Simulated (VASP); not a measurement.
**Shielding tensors and field gradients of Na2Te**

What are the shielding tensors of Na2Te? The cell is of the fluorite type, one of the forms listed for this formula. The start is a cell from a database of measured crystal structures.

Main program and level: VASP 6.6.1; LDA; plane waves and PAW (Te, Na_pv), in the first sound run; inputs show where later runs differ.

The database entry behind the starting cell differs from later determinations by our own check (0.1 to 0.3 % short, probably kX units), so it need not match the best structure at ambient conditions.

## (1) The structure

Symmetry: Fm-3m, No. 225, cubic system. Conventional cell: a = 7.314 Å, b = 7.314 Å, c = 7.314 Å, α = 90.00°, β = 90.00°, γ = 90.00°. Te has 8 Na at 3.17 Å nearest. Nearest to Na lie 4 Te at 3.17 Å. Farther neighbours and most contacts between anions are not listed.

As a file:

```cif
data_structure
_symmetry_space_group_name_H-M 'P 1'
_symmetry_Int_Tables_number 1
_cell_length_a 5.1718
_cell_length_b 5.1718
_cell_length_c 5.1718
_cell_angle_alpha 60.000
_cell_angle_beta 60.000
_cell_angle_gamma 60.000
_cell_volume 97.81
loop_
_atom_site_label
_atom_site_type_symbol
_atom_site_fract_x
_atom_site_fract_y
_atom_site_fract_z
_atom_site_occupancy
Te1 Te 0.00000 0.00000 0.00000 1
Na2 Na 0.75000 0.75000 0.75000 1
Na3 Na 0.25000 0.25000 0.25000 1
```

## (2) Ground state

A ground-state run shows first whether the cell has a gap, which the response steps need; its size sets how fine their mesh has to be.

The input, INCAR:

```
SYSTEM = Na2Te
PREC = Accurate
ENCUT = 400
EDIFF = 1E-07
NELM = 100
ISMEAR = 0
SIGMA = 0.01
LREAL = .FALSE.
ALGO = Normal
GGA = CA
NBANDS = 16
LORBIT = 11
LWAVE = .FALSE.
LCHARG = .FALSE.
KPAR = 2
```

The input, POSCAR:

```
Na2Te
1.0
    0.0000000000      3.6570000000      3.6570000000
    3.6570000000      0.0000000000      3.6570000000
    3.6570000000      3.6570000000      0.0000000000
Te Na
1 2
Direct
    0.0000000000      0.0000000000      0.0000000000
    0.7500000000      0.7500000000      0.7500000000
    0.2500000000      0.2500000000      0.2500000000
```

The input, KPOINTS:

```
Automatic mesh
0
Gamma
5 5 5
0 0 0
```

PAW data sets: Te and Na_pv (PBE family, release 64).

The run is started by

```sh
> mpirun -np 2 vasp_std
```

Output:

```text
[banner, memory and clock lines left out]
running    2 mpi-ranks, on    1 nodes
 distrk:  each k-point on    1 cores,    2 groups
 distr:  one band on    1 cores,    1 groups

 POSCAR found type information on POSCAR TeNa
 POSCAR found :  2 types and       3 ions
|                                                                             |
|               ----> ADVICE to this user running VASP <----                  |
|                                                                             |
|     You enforced a specific xc type in the INCAR file but a different       |
|     [... a line on the potential file left out ...]
|     I HOPE YOU KNOW WHAT YOU ARE DOING!                                     |
|                                                                             |

 LDA part: xc-table for (Slater(with rela. corr.)+CA(PZ))
 , standard interpolation
 POSCAR, INCAR and KPOINTS ok, starting setup
 FFT: planning ... GRIDC
 FFT: planning ... GRID_SOFT
 FFT: planning ... GRID
 WAVECAR not read
 entering main loop
       N       E                     dE             d eps       ncg     rms          rms(c)
DAV:   1     0.121874152470E+03    0.12187E+03   -0.85830E+03   336   0.979E+02
DAV:   2    -0.299711328301E+01   -0.12487E+03   -0.12281E+03   360   0.285E+02
DAV:   3    -0.977725208779E+01   -0.67801E+01   -0.67681E+01   384   0.750E+01
DAV:   4    -0.988703734344E+01   -0.10979E+00   -0.10977E+00   392   0.100E+01
DAV:   5    -0.989059959381E+01   -0.35623E-02   -0.35622E-02   416   0.159E+00    0.231E+00
DAV:   6    -0.955064033202E+01    0.33996E+00   -0.52139E-01   408   0.472E+00    0.139E+00
DAV:   7    -0.949336645398E+01    0.57274E-01   -0.22100E-01   368   0.235E+00    0.757E-01
DAV:   8    -0.949355007806E+01   -0.18362E-03   -0.10579E-02   336   0.103E+00    0.114E-01
DAV:   9    -0.949336416012E+01    0.18592E-03   -0.86087E-04   368   0.283E-01    0.623E-02
DAV:  10    -0.949348281584E+01   -0.11866E-03   -0.17144E-04   336   0.107E-01    0.334E-02
DAV:  11    -0.949348462160E+01   -0.18058E-05   -0.11004E-05   392   0.388E-02    0.127E-02
DAV:  12    -0.949348558514E+01   -0.96354E-06   -0.24020E-06   336   0.185E-02    0.465E-03
DAV:  13    -0.949348554208E+01    0.43061E-07   -0.14171E-07   312   0.237E-03
   1 F= -.94934855E+01 E0= -.94934855E+01  d E =-.198997E-42
```

The job ended after 6.4 s (2 MPI ranks of Intel Xeon Platinum 8375C at 2.90GHz (Ice Lake), shared host; peak memory 0.3 GiB; 12 s of CPU time).

Lines that name or quote the potential files are left out of all logs, and their timing lines are given in words.

Parts of OUTCAR (step 2):

```text
ion  position               nearest neighbor table
   1  0.000  0.000  0.000-   2 3.17   2 3.17   2 3.17   2 3.17   3 3.17   3 3.17   3 3.17   3 3.17

  LATTYP: Found a face centered cubic cell.
 ALAT       =     7.3140000000

 Subroutine GETGRP returns: Found 48 space group operations
 (whereof 48 operations were pure point group operations)

The static configuration has the point symmetry O_h .

 Found     10 irreducible k-points:

   k-points           NKPTS =     10   k-points in BZ     NKDIM =     10   number of bands    NBANDS=     16

   dimension x,y,z NGX =    36 NGY =   36 NGZ =   36
   dimension x,y,z NGXF=    72 NGYF=   72 NGZF=   72

   ENCUT  =  400.0 eV  29.40 Ry    5.42 a.u.   8.43  8.43  8.43*2*pi/ulx,y,z

   NELECT =      20.0000    total number of electrons

 k-points in reciprocal lattice and weights: Automatic mesh
   0.00000000  0.00000000  0.00000000       0.008
   0.20000000  0.00000000  0.00000000       0.064
   0.40000000  0.00000000  0.00000000       0.064
   0.20000000  0.20000000  0.00000000       0.048
   0.40000000  0.20000000  0.00000000       0.192
  -0.40000000  0.20000000  0.00000000       0.192
  -0.20000000  0.20000000  0.00000000       0.096
   0.40000000  0.40000000  0.00000000       0.048
  -0.40000000  0.40000000  0.00000000       0.096
  -0.40000000  0.40000000  0.20000000       0.192

 average (electrostatic) potential at core
       1 -91.4300       2 -47.6812       3 -47.6812

 E-fermi :   0.5506

 k-point     1 :       0.0000    0.0000    0.0000
  band No.  band energies     occupation
    ...
      6     -22.4442      2.00000
      7      -8.7521      2.00000
      8       0.4561      2.00000
      9       0.4561      2.00000
     10       0.4561      2.00000
     11       2.3049      0.00000
     12       6.0439      0.00000
     13       6.0439      0.00000
     14       6.0439      0.00000
     15       7.9405      0.00000
    ...

 k-point     2 :       0.2000    0.0000    0.0000
  band No.  band energies     occupation
    ...
      6     -22.4460      2.00000
      7      -8.6775      2.00000
      8      -0.4236      2.00000
      9       0.3833      2.00000
     10       0.3833      2.00000
     11       3.2516      0.00000
     12       5.8105      0.00000
     13       6.2151      0.00000
     14       6.2151      0.00000
     15       7.3912      0.00000
    ...

 k-point     3 :       0.4000    0.0000    0.0000
  band No.  band energies     occupation
    ...
      6     -22.4511      2.00000
      7      -8.5497      2.00000
      8      -1.2624      2.00000
      9       0.2756      2.00000
     10       0.2756      2.00000
     11       3.7253      0.00000
     12       5.8794      0.00000
     13       5.8794      0.00000
     14       6.2278      0.00000
     15       8.3976      0.00000
    ...

  Total       -1.0074773     -1.0074773     -1.0074773      0.0000000      0.0000000     -0.0000000
  in kB      -16.5021668    -16.5021668    -16.5021668      0.0000000      0.0000000     -0.0000000
  external PRESSURE =     -16.5021668 kB  Pullay stress =       0.0000000 kB

  energy-cutoff  :      400.00
  volume of cell :       97.81
      direct lattice vectors                 reciprocal lattice vectors
     0.000000000  3.657000000  3.657000000    -0.136724091  0.136724091  0.136724091
     3.657000000  0.000000000  3.657000000     0.136724091 -0.136724091  0.136724091
     3.657000000  3.657000000  0.000000000     0.136724091  0.136724091 -0.136724091

 POSITION                                       TOTAL-FORCE (eV/Angst)
 -----------------------------------------------------------------------------------
      0.00000      0.00000      0.00000        -0.000000      0.000000     -0.000000
      5.48550      5.48550      5.48550        -0.000000     -0.000000      0.000000
      1.82850      1.82850      1.82850         0.000000      0.000000      0.000000
 -----------------------------------------------------------------------------------
    total drift:                                0.000000      0.000000      0.000000

  FREE ENERGIE OF THE ION-ELECTRON SYSTEM (eV)
  ---------------------------------------------------
  free  energy   TOTEN  =        -9.4934855421 eV

  energy  without entropy=       -9.4934855421  energy(sigma->0) =       -9.49348554

 total charge
# of ion       s       p       d       tot
------------------------------------------
    1        1.345   2.105   0.002   3.452
    2        0.064   5.981   0.000   6.045
    3        0.064   5.981   0.000   6.045
--------------------------------------------------
tot          1.473  14.067   0.002  15.542

[... 3 further parts left out ...]
```

The gap is read on the k-mesh alone, so it is an upper bound where the band edges lie off the mesh. The PAW data sets were made with PBE, though LDA sets exist; this is a small mismatch.

This step gave:

```yaml
free_energy_toten: -9.493 eV
fermi_energy: 0.5506 eV
pressure: -1.650 GPa
gap_on_the_k_mesh: 1.849 eV
least_direct_gap_on_the_k_mesh: 1.849 eV
```

The cell has a gap of 1.85 eV on this mesh. Spin-orbit coupling is left out, which can shift or reorder these edges.

(Continued in part 2 of 3.)

[Lines on the potential files, build, host, timing and source positions are cut from VASP's logs without a mark.]

[Logs are printed without paths, hosts, clocks, repeated set-up lines and the standing remarks that a program may print on its own settings, such as how far it seeks lower states.]

[Hosts, paths, dates, database ids (printed as entryN), source tags and the programs' standing remarks are cut or masked in the printed files.]
